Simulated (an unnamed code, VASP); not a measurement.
## TaN: VASP beside the unnamed code

Aim: how closely do two programs agree when they are given the same cell, functional and k mesh? The structure shown is the end of the unnamed-code relaxation below.

Calculated with the unnamed code; plane waves, with VASP 6.6.1 beside it; PBEsol.

## Step 1: The structure

Symmetry: I4/mmm, No. 139, tetragonal system. Conventional cell: a = 3.001 Å, b = 3.001 Å, c = 4.439 Å, α = 90.00°, β = 90.00°, γ = 90.00°. Nearest to N lie 6 Ta at 2.12 to 2.22 Å. Nearest to Ta lie 6 N at 2.12 to 2.22 Å. Farther neighbours and most contacts between anions are not listed.

## Step 2: unnamed code: relaxation, PBEsol

The unnamed code runs on its PAW soft_1 files.

This run makes the geometry at which the two programs are then compared.

The input, input.yaml:

```yaml
crystal:
  lattice:
    - [0.0, 2.1217719129, 2.2067968613]
    - [2.1217719129, 0.0, 2.2067968613]
    - [2.1217719129, 2.1217719129, 0.0]
  atoms:
    - { symbol: "N", position: [0.0, 0.0, 0.0] }
    - { symbol: Ta, position: [0.5, 0.5, 0.5] }
  conventional_axes: [[-1, 1, 1], [1, -1, 1], [1, 1, -1]]
kpoints:
  mp_grid: { grid: [16, 16, 16] }
hamiltonian:
  xc: pbesol
  pseudopotentials: { kind: paw, paw: { folder: soft_1 }, xc_functional: pbe }
scf:
  occupations: { method: methfessel_paxton, width: 0.2 }
output:
  forces: true
  stress: true
  eigenvalues: true
relax:
  adjacent_minimum: "off"
  f_tol: 0.001
  max_steps: 60
  cell: { stress_tol: 0.01, fix: [a, b, gamma] }
```

Started as:

```
$ dft run input.yaml --threads 4 --pin off --max-ram 10240MiB --backend cpu --events-out ev --progress --plain --runs-dir out
```

Numbers of over 12 decimals in the logs are rounded to 6 here.

Log:

```text
Engine: dft, x86_64-unknown-linux-gnu
Pseudopotentials: kind: paw
Pseudopotential: N, paw, valence charge 5, recommended cutoff 420 eV (normal), soft_1/N.paw
Pseudopotential: Ta, paw, valence charge 13, recommended cutoff 420 eV (normal), soft_1/Ta.paw
Functional definition: PBEsol
  exchange = pbesol_x
  correlation = pbesol_c
Crystal: 2 atoms, lattice volume = 19.870 Å³
Basis set: ecut = 420 eV, 371 PW (Γ), exchange–correlation on 48×48×48 points (8 copies of the dense FFT grid, shifted against one another)
Bands: 13, of which v1, the nominal top of the filled ones, is band 9 counted from 1 (8 counted from 0)
Symmetry: 16 space group operations
Space group: I4/mmm (ITA 139), of the structure as read, at distance tolerance 2.7e-5 Å
k-points: 349 of 4096
Non-local potential: N, projectors of the file, l = 0: 2, l = 1: 2, l = 2: 1
Non-local potential: Ta, projectors of the file, l = 0: 3, l = 1: 2, l = 2: 2, l = 3: 1
PAW form: soft (Blöchl's): semilocal exchange-correlation on the pseudo side does not see the compensation charge
PAW frozen core: N, regenerated for the run's functional, and the local potential with it (the file was generated under x = pbe(κ = 0.804, μ = 0.219515), c = pbe(β = 0.066725))
PAW frozen core: Ta, regenerated for the run's functional, and the local potential with it (the file was generated under x = pbe(κ = 0.804, μ = 0.219515), c = pbe(β = 0.066725))
PAW one-centre angular grid: N, 110 points (default); XC on 64 Gauss nodes
PAW one-centre angular grid: Ta, 590 points (default); XC on 64 Gauss nodes
Initial density: superposition of atomic densities (chi_scale 0.1, normalization cell, long waves kept (reshape's long-wave potential 0.00 eV rms))
Initial wavefunctions: pseudopotential atomic-orbital guess
Functional: x = pbesol(κ = 0.804, μ = 0.123457), c = pbesol(β = 0.046)
SCF iter   1: F=—  HF=-10187.991869 eV  |F-HF|=—  |Δ(HF+E_count)|=         —  Δρ=5.47e-2  dr2=5.94e-1  ethr=3.10e-3  ⟨swp⟩=5.0  Hψ=48606  notcnv=0
automatic band count: the SCF goes on with 17 bands, as 13 were too few: the levels above may hold too much charge
preconditioner: auto → none  [metal: Δε(μ)=0.012 eV  Ē_g=16.720 eV  σ=0.200 eV  W_gap=0.05  n_scr=8 (ndim 8)  ℏωp=26.3 eV  f_vac=0.000  D(μ)=0.83/eV (n_scr^D=8)  sad-step TF]
SCF iter   2: F=—  HF=-10187.946769 eV  |F-HF|=—  |Δ(HF+E_count)|=   4.51e-2  S|Δr|=    0.00e0  Δρ=3.88e-2  dr2=3.33e-1  ethr=3.10e-3  ⟨swp⟩=1.0  Hψ=8725  notcnv=0
SCF iter   3: F=—  HF=-10187.866808 eV  |F-HF|=—  |Δ(HF+E_count)|=   8.00e-2  S|Δr|=    0.00e0  Δρ=3.28e-3  dr2=5.17e-4  ethr=1.85e-3  ⟨swp⟩=2.5  Hψ=8158  notcnv=0
SCF iter   4: F=—  HF=-10187.867155 eV  |F-HF|=—  |Δ(HF+E_count)|=   3.47e-4  S|Δr|=    0.00e0  Δρ=6.29e-4  dr2=9.47e-5  ethr=2.87e-6  ⟨swp⟩=2.7  Hψ=11241  notcnv=0  defer=538
SCF iter   5: F=—  HF=-10187.867134 eV  |F-HF|=—  |Δ(HF+E_count)|=   2.20e-5  S|Δr|=    0.00e0  Δρ=6.48e-5  dr2=6.38e-7  ethr=5.26e-7  ⟨swp⟩=2.4  Hψ=7176  notcnv=0  defer=609
SCF iter   6: F=-10187.867133 eV  HF=-10187.867133 eV  |F-HF|=1.58e-9  |Δ(HF+E_count)|=   1.18e-7  S|Δr|=    0.00e0  Δρ=6.45e-6  dr2=4.00e-9  ethr=5.56e-10  ⟨swp⟩=8.5  Hψ=27625  notcnv=0
SCF 1 converged in 6 iterations: F = -10187.867133 eV  dr2 = 4.00e-9
  greatest PAW one-centre occupation: 0.999 electrons in one spin orbital (limit 2), on the Ta atom at site 1 (counted from 0), in its partial waves of l = 0
relax step   1: F+E_penalty+E_count = -10187.86713338 eV  Δ(F+E_penalty+E_count) = +0.000e0 eV  max|allowed force component| = 1.341e-29 eV/Å  Δτ_max = 0.0000 Å  P = +22.363 GPa  Ω = 19.870 Å³  fix = [a, b, gamma]  reactions: a +31.725, b +31.725 GPa  (6 SCF iters, dr2 threshold 1.00e-7 eV, accepted)
[...]
relax step   3: F+E_penalty+E_count = -10187.86816389 eV  Δ(F+E_penalty+E_count) = +3.710e-6 eV  max|allowed force component| = 1.341e-29 eV/Å  Δτ_max = 0.0000 Å  P = +20.339 GPa  Ω = 19.980 Å³  energy of the carried Pulay correction = -2.090e-4 eV  fix = [a, b, gamma]  reactions: a +30.491, b +30.491 GPa  (3 SCF iters, dr2 threshold 2.00e-7 eV, accepted)
[...]
relax step   4: F+E_penalty+E_count = -10187.86816181 eV  Δ(F+E_penalty+E_count) = +2.084e-6 eV  max|allowed force component| = 2.682e-29 eV/Å  Δτ_max = 0.0000 Å  P = +20.318 GPa  Ω = 19.981 Å³  energy of the carried Pulay correction = -2.112e-4 eV  fix = [a, b, gamma]  reactions: a +30.477, b +30.477 GPa  (3 SCF iters, dr2 threshold 3.22e-9 eV, accepted)
[...]
relax step   5: F+E_penalty+E_count = -10187.86837684 eV  Δ(F+E_penalty+E_count) = -2.150e-4 eV  max|allowed force component| = 2.682e-29 eV/Å  Δτ_max = 0.0000 Å  P = +20.336 GPa  Ω = 19.981 Å³  fix = [a, b, gamma]  reactions: a +30.489, b +30.489 GPa  stress off target by 3.01e-2 GPa on what of the cell is left free  SCF on the basis re-selected at this cell (its energy is not comparable with the rows above)  (4 SCF iters)
[...]
relax step   6: F+E_penalty+E_count = -10187.86837513 eV  Δ(F+E_penalty+E_count) = +1.712e-6 eV  max|allowed force component| = 2.682e-29 eV/Å  Δτ_max = 0.0000 Å  P = +20.319 GPa  Ω = 19.982 Å³  energy of the carried Pulay correction = -1.806e-6 eV  fix = [a, b, gamma]  reactions: a +30.478, b +30.478 GPa  (3 SCF iters, dr2 threshold 2.26e-9 eV, accepted)
[...]
relax step   7: F+E_penalty+E_count = -10187.86837571 eV  Δ(F+E_penalty+E_count) = -5.780e-7 eV  max|allowed force component| = 2.682e-29 eV/Å  Δτ_max = 0.0000 Å  P = +20.319 GPa  Ω = 19.982 Å³  fix = [a, b, gamma]  reactions: a +30.478, b +30.478 GPa  stress off target by 1.15e-3 GPa on what of the cell is left free  SCF on the basis re-selected at this cell (its energy is not comparable with the rows above)  (3 SCF iters)
basis re-selected at this cell: Δ(F+E_penalty+E_count) = -5.780e-7 eV, ΔP = +0.000 GPa vs the last step (what re-selecting the basis moved, of the pressure what is left beyond the Pulay correction that the steps carried, after the strain that the cell walked since its last selection, with what the two solves' SCF thresholds leave and, on support functions, any second-order correction that the steps lacked; it is no m [...]
SCF converged after 3 iterations
Stability not checked: this state was not tested for a lower state beside it, because cold or Methfessel-Paxton smearing, or corrected tetrahedra, fill the levels in a way that the test cannot read (fill_not_monotonic; see scf.lower_state_search)
Free energy (F): -10187.868376 eV
Harris-Foulkes:  -10187.868376 eV  (|F-HF|=0.00e0)
Internal energy: -10187.868979 eV  (E = F + TS)
E sigma→0 (E₀):  -10187.868526 eV
Entropy (-TS):   0.000603 eV (0.302 meV/atom)
Fermi energy:    22.887931 eV
--- Per-component energies (eV) ---
  E_band       = -24.423079
  E_kinetic    = 529.881113
  E_local      = -529.844499  (includes V_loc(G=0)·N_el)
  E_nonlocal   = 26.876243
  E_hartree    = 193.417962
  E_xc         = -380.712043
  E_vxc        = -312.428682  (∫ρ·V_xc dr)
  E_paw        = -8305.147982  (= ΣΔE_a)
  E_vpaw       = -125.744149  (= ΣTr[D̂ρ^β])
  E_aug_tail   = 0.000959  (compensation charges beyond the density's cutoff)
  E_ewald      = -1722.582544
  E_core_change = 0.241812  (= ΣΔE_core)
  E_smearing   = 0.000603  (= −TS)
  E_closure    = -0.000000  (closes the sum)
  Σ components = -10187.868376   (vs F -10187.868376, Δ=0.00e0)
--- Forces (eV/Å), atoms counted from 1 ---
  atom   1  N     -0.00000000     0.00000000     0.00000000
  atom   2  Ta     0.00000000     0.00000000    -0.00000000
  max |Σ_I F_I| component: 4.73e-29 eV/Å
--- Stress (GPa, compression-positive) ---
       30.477880       0.000000       0.000000
        0.000000      30.477880       0.000000
        0.000000       0.000000       0.001149
  P = ⅓ Tr σ = 20.3190 GPa (203.190 kbar)
--- Band table (eV; the first three rows and the last of 349) ---
  k-point 0: bands = [... 5 lower, 18.7487, 18.9818, 18.9818, 20.2145, 20.8189, 20.8189, 22.3257, 23.2985, ... 4 higher]
  k-point 1: bands = [... 5 lower, 18.2906, 18.5023, 18.6141, 20.4813, 20.9675, 21.0126, 22.7469, 23.7413, ... 4 higher]
  k-point 2: bands = [... 5 lower, 17.2583, 17.6881, 17.8427, 20.9605, 21.3288, 21.3353, 23.7547, 24.8116, ... 4 higher]
  k-point 348: bands = [... 5 lower, 15.8289, 17.0187, 18.2919, 18.2919, 25.2061, 26.8393, 26.8393, 28.0417, ... 4 higher]
--- Relaxed structure (5 steps of the walk, 5 accepted, 2 SCFs on fresh bases) ---
  F+E_penalty+E_count = -10187.86837571 eV   max|allowed force component| = 2.682e-29 eV/Å   (the final SCF, on the basis selected at the relaxed cell)
  cell:  # Å, volume = 19.9825 Å³
    - [0.0, 2.1217719129, 2.219328]
    - [2.1217719129, 0.0, 2.219328]
    - [2.1217719129, 2.1217719129, 0.0]
  atoms:
    - { symbol: N, position: [0, 0, 0] }
    - { symbol: Ta, position: [0.500000, 0.500000, 0.5] }
```

Run time: 8 s. Hardware: 4 threads of Intel Xeon Platinum 8488C (Sapphire Rapids), shared host; peak memory 0.58 GiB.

## Step 3: VASP: single point, PBEsol, pair 1

The same cell, functional, mesh and smearing now go to VASP, with its own data sets.

Lines of VASP's logs that name or quote its potential files are left out.

The input, INCAR:

```
SYSTEM = TaN
PREC = Accurate
ENCUT = 600
EDIFF = 1E-06
NELM = 120
ISMEAR = 1
SIGMA = 0.2
LREAL = .FALSE.
ALGO = Normal
GGA = PS
NBANDS = 14
LASPH = .TRUE.
LORBIT = 11
LWAVE = .FALSE.
LCHARG = .FALSE.
ISIF = 2
GGA_COMPAT = .FALSE.
KPAR = 2
```

The input, POSCAR:

```
TaN
1.0
    0.0000000000      2.1217719129      2.2193278516
    2.1217719129      0.0000000000      2.2193278516
    2.1217719129      2.1217719129      0.0000000000
N Ta
1 1
Direct
    0.0000000000      0.0000000000      0.0000000000
    0.5000000000      0.5000000000      0.5000000000
```

The input, KPOINTS:

```
Automatic mesh
0
Gamma
16 16 16
0 0 0
```

The projector-augmented-wave data sets are N and Ta_pv (PBE family, release 64).

Started as:

```
$ mpirun -np 2 vasp_std
```

Log:

```text
[banner, memory and clock lines left out]
running    2 mpi-ranks, on    1 nodes
 distrk:  each k-point on    1 cores,    2 groups
 distr:  one band on    1 cores,    1 groups

 POSCAR found type information on POSCAR N Ta
 POSCAR found :  2 types and       2 ions
|                                                                             |
|               ----> ADVICE to this user running VASP <----                  |
|                                                                             |
|     You enforced a specific xc type in the INCAR file but a different       |
|     [... a line on the potential file left out ...]
|     I HOPE YOU KNOW WHAT YOU ARE DOING!                                     |
|                                                                             |

 LDA part: xc-table for (Slater+PW92), standard interpolation
 POSCAR, INCAR and KPOINTS ok, starting setup
 FFT: planning ... GRIDC
 FFT: planning ... GRID_SOFT
 FFT: planning ... GRID
 WAVECAR not read
 entering main loop
       N       E                     dE             d eps       ncg     rms          rms(c)
DAV:   1     0.977362241868E+02    0.97736E+02   -0.97835E+03  9772   0.136E+03
DAV:   2    -0.225385185189E+02   -0.12027E+03   -0.11317E+03 11830   0.347E+02
DAV:   3    -0.258779328638E+02   -0.33394E+01   -0.32959E+01 11430   0.545E+01
DAV:   4    -0.258947817111E+02   -0.16849E-01   -0.16836E-01 11380   0.398E+00
DAV:   5    -0.258948918677E+02   -0.11016E-03   -0.11016E-03 11488   0.294E-01    0.279E+01
DAV:   6    -0.231946464441E+02    0.27002E+01   -0.55815E+00 11770   0.282E+01    0.118E+01
DAV:   7    -0.231270535083E+02    0.67593E-01   -0.38775E-01 12220   0.600E+00    0.797E+00
DAV:   8    -0.230950398407E+02    0.32014E-01   -0.11653E-01 11896   0.314E+00    0.173E+00
DAV:   9    -0.230902566318E+02    0.47832E-02   -0.13115E-02 11098   0.102E+00    0.358E-01
DAV:  10    -0.230901289943E+02    0.12764E-03   -0.58985E-04 13234   0.309E-01    0.835E-02
DAV:  11    -0.230901046252E+02    0.24369E-04   -0.49192E-05 10912   0.835E-02    0.240E-02
DAV:  12    -0.230901041915E+02    0.43363E-06   -0.36224E-06 12454   0.204E-02
   1 F= -.23090104E+02 E0= -.23090321E+02  d E =0.651294E-03
```

Parts of OUTCAR (step 3):

```text
ion  position               nearest neighbor table
   1  0.000  0.000  0.000-   2 2.12   2 2.12   2 2.12   2 2.12   2 2.22   2 2.22
   2  0.500  0.500  0.500-   1 2.12   1 2.12   1 2.12   1 2.12   1 2.22   1 2.22

  LATTYP: Found a body centered tetragonal cell.
 ALAT       =     3.0006386155
 C/A-ratio  =     1.4792370132

 Subroutine GETGRP returns: Found 16 space group operations
 (whereof 16 operations were pure point group operations)

The static configuration has the point symmetry D_4h.

 Found    349 irreducible k-points:

   k-points           NKPTS =    349   k-points in BZ     NKDIM =    349   number of bands    NBANDS=     14

   dimension x,y,z NGX =    28 NGY =   28 NGZ =   24
   dimension x,y,z NGXF=    56 NGYF=   56 NGZF=   48

   ENCUT  =  600.0 eV  44.10 Ry    6.64 a.u.   6.13  6.13  5.99*2*pi/ulx,y,z

   NELECT =      16.0000    total number of electrons

 k-points in reciprocal lattice and weights: Automatic mesh
   0.00000000  0.00000000  0.00000000       0.000
   0.06250000 -0.00000000  0.00000000       0.002
   0.12500000 -0.00000000  0.00000000       0.002
   0.18750000  0.00000000  0.00000000       0.002
   0.25000000 -0.00000000  0.00000000       0.002
   0.31250000 -0.00000000  0.00000000       0.002
   0.37500000  0.00000000  0.00000000       0.002
   0.43750000 -0.00000000  0.00000000       0.002
   0.50000000 -0.00000000  0.00000000       0.001
[...]
-0.31250000  0.18750000  0.50000000       0.001
  -0.25000000  0.25000000  0.50000000       0.000

 average (electrostatic) potential at core
       1 -60.7522       2 -33.7200

 E-fermi :  10.0846

 k-point     1 :       0.0000    0.0000    0.0000
  band No.  band energies     occupation
    ...
      7       6.1968      2.00000
      8       7.3970      2.00000
      9       7.9995      2.00000
     10       7.9995      2.00000
     11       9.5036      2.00031
     12      10.4745     -0.01876
     13      12.5352     -0.00000
     14      19.5168      0.00000

 k-point     2 :       0.0625   -0.0000    0.0000
  band No.  band energies     occupation
    ...
      7       5.8241      2.00000
      8       7.6685      2.00000
      9       8.1493      2.00000
     10       8.1979      2.00000
     11       9.9299      1.96588
     12      10.9225     -0.00000
     13      12.8232     -0.00000
     14      19.8392      0.00000

 k-point     3 :       0.1250   -0.0000    0.0000
  band No.  band energies     occupation
    ...
      6       4.8890      2.00000
      7       5.0457      2.00000
      8       8.1501      2.00000
      9       8.5117      2.00000
     10       8.5257      2.00000
     11      10.9457     -0.00000
     12      12.0013     -0.00000
     13      13.5688     -0.00000
     14      20.7355      0.00000

  Total        3.9959126      3.9959126      0.1537572      0.0000000     -0.0000000      0.0000000
  in kB      320.3890860    320.3890860     12.3281316      0.0000000     -0.0000000      0.0000000
  external PRESSURE =     217.7021012 kB  Pullay stress =       0.0000000 kB

  energy-cutoff  :      600.00
  volume of cell :       19.98
      direct lattice vectors                 reciprocal lattice vectors
     0.000000000  2.121771913  2.219327852    -0.235652097  0.235652097  0.225293437
     2.121771913  0.000000000  2.219327852     0.235652097 -0.235652097  0.225293437
     2.121771913  2.121771913  0.000000000     0.235652097  0.235652097 -0.225293437

 POSITION                                       TOTAL-FORCE (eV/Angst)
 -----------------------------------------------------------------------------------
      0.00000      0.00000      0.00000         0.000000     -0.000000     -0.000000
      2.12177      2.12177      2.21933        -0.000000      0.000000      0.000000
 -----------------------------------------------------------------------------------
    total drift:                                0.000000      0.000000      0.000000

  FREE ENERGIE OF THE ION-ELECTRON SYSTEM (eV)
  ---------------------------------------------------
  free  energy   TOTEN  =       -23.0901041915 eV

  energy  without entropy=      -23.0907554854  energy(sigma->0) =      -23.09032129

 total charge
# of ion       s       p       d       tot
------------------------------------------
    1        1.227   2.568   0.000   3.794
    2        0.292   6.263   2.559   9.114
--------------------------------------------------
tot          1.519   8.831   2.559  12.909

[... 3 further parts left out ...]
```

The run ends at a pressure of 21.77 GPa.

## Step 4: Differences

Known differences besides the potentials themselves: the data sets hold 18 valence electrons in the unnamed code (on its PAW soft_1 files) and 16 in VASP; the cutoff is 420 eV in the unnamed code and 600 eV in VASP; the unnamed code makes its cores anew for this functional, VASP keeps those of its PBE data sets; the unnamed code's pressure holds a Pulay correction, VASP's none. Total energies have different zeros and are not compared.

Compared:

```csv
quantity,unnamed code,VASP,difference
pressure (GPa),20.32,21.77,-1.45
```

## Step 5: Further runs

Further runs change the set-up of one program: the unnamed code's method, potentials or start, or VASP's data sets, cutoff or form of LDA. The table gives that difference for each run.

```csv
run,pressure (GPa)
as above,-1.5
VASP with the data sets N and Ta_sv_GW,-0.53
```

## Step 6: unnamed code: relaxation, PBEsol

This run makes the geometry at which the two programs are then compared. The cell compared in this pair holds 20.47 Å³, against 19.98 Å³ for the pair before.

The structure compared here is the end of the unnamed-code relaxation.

input.yaml, the sections that differ from step 2:

```yaml
crystal:
  lattice:
    - [0.1254437065, 2.2253416821, 2.2253416821]
    - [2.2253416821, 0.1254437065, 2.2253416821]
    - [2.2253416821, 2.2253416821, 0.1254437065]
  atoms:
    - { symbol: "N", position: [0.0, 0.0, 0.0] }
    - { symbol: Ta, position: [0.5, 0.5, 0.5] }
  conventional_axes: [[-1, 1, 0], [0, -1, 1], [1, 1, 1]]
# kpoints, hamiltonian, scf, output, relax: as in step 2
```

Started as:

```
$ dft run input.yaml --threads 4 --pin off --max-ram 10240MiB --backend cpu --events-out ev --progress --plain --runs-dir out
```

Log:

```text
[...]
Crystal: 2 atoms, lattice volume = 20.179 Å³
Basis set: ecut = 420 eV, 393 PW (Γ), exchange–correlation on 48×48×48 points (8 copies of the dense FFT grid, shifted against one another)
Bands: 13, of which v1, the nominal top of the filled ones, is band 9 counted from 1 (8 counted from 0)
Symmetry: 12 space group operations
[...]
k-points: 417 of 4096
[...]
k-point 416: bands = [... 5 lower, 11.5440, 15.1676, 15.1676, 23.7742, 23.8074, 23.8074, 26.6587, 29.5883, ... 4 higher]
--- Relaxed structure (5 steps of the walk, 5 accepted, 2 SCFs on fresh bases) ---
[...]
cell:  # Å, volume = 20.4750 Å³
    - [0.147837, 2.247735, 2.247735]
    - [2.247735, 0.147837, 2.247735]
    - [2.247735, 2.247735, 0.147837]
  atoms:
    - { symbol: N, position: [0, 0, 0] }
    - { symbol: Ta, position: [0.5, 0.5, 0.500000] }
[key lines of the parts left out:]
SCF converged after 4 iterations
Free energy (F): -10187.917164 eV
Fermi energy:    22.174026 eV
P = ⅓ Tr σ = 8.7209 GPa (87.209 kbar)
```

Elapsed: 9.9 s, on 4 threads of Intel Xeon Platinum 8488C (Sapphire Rapids), shared host; peak memory 0.6 GiB.

[end of part 1 of 2]

[Lines on the potential files, build, host, timing and source positions are cut from VASP's logs without a mark.]

[Logs are printed without paths, hosts, clocks, repeated set-up lines and the standing remarks that a program may print on its own settings, such as how far it seeks lower states.]

[Hosts, paths, dates, database ids (printed as entryN), source tags and the programs' standing remarks are cut or masked in the printed files.]

[VASP runs that did not converge can be left out without a line of their own.]
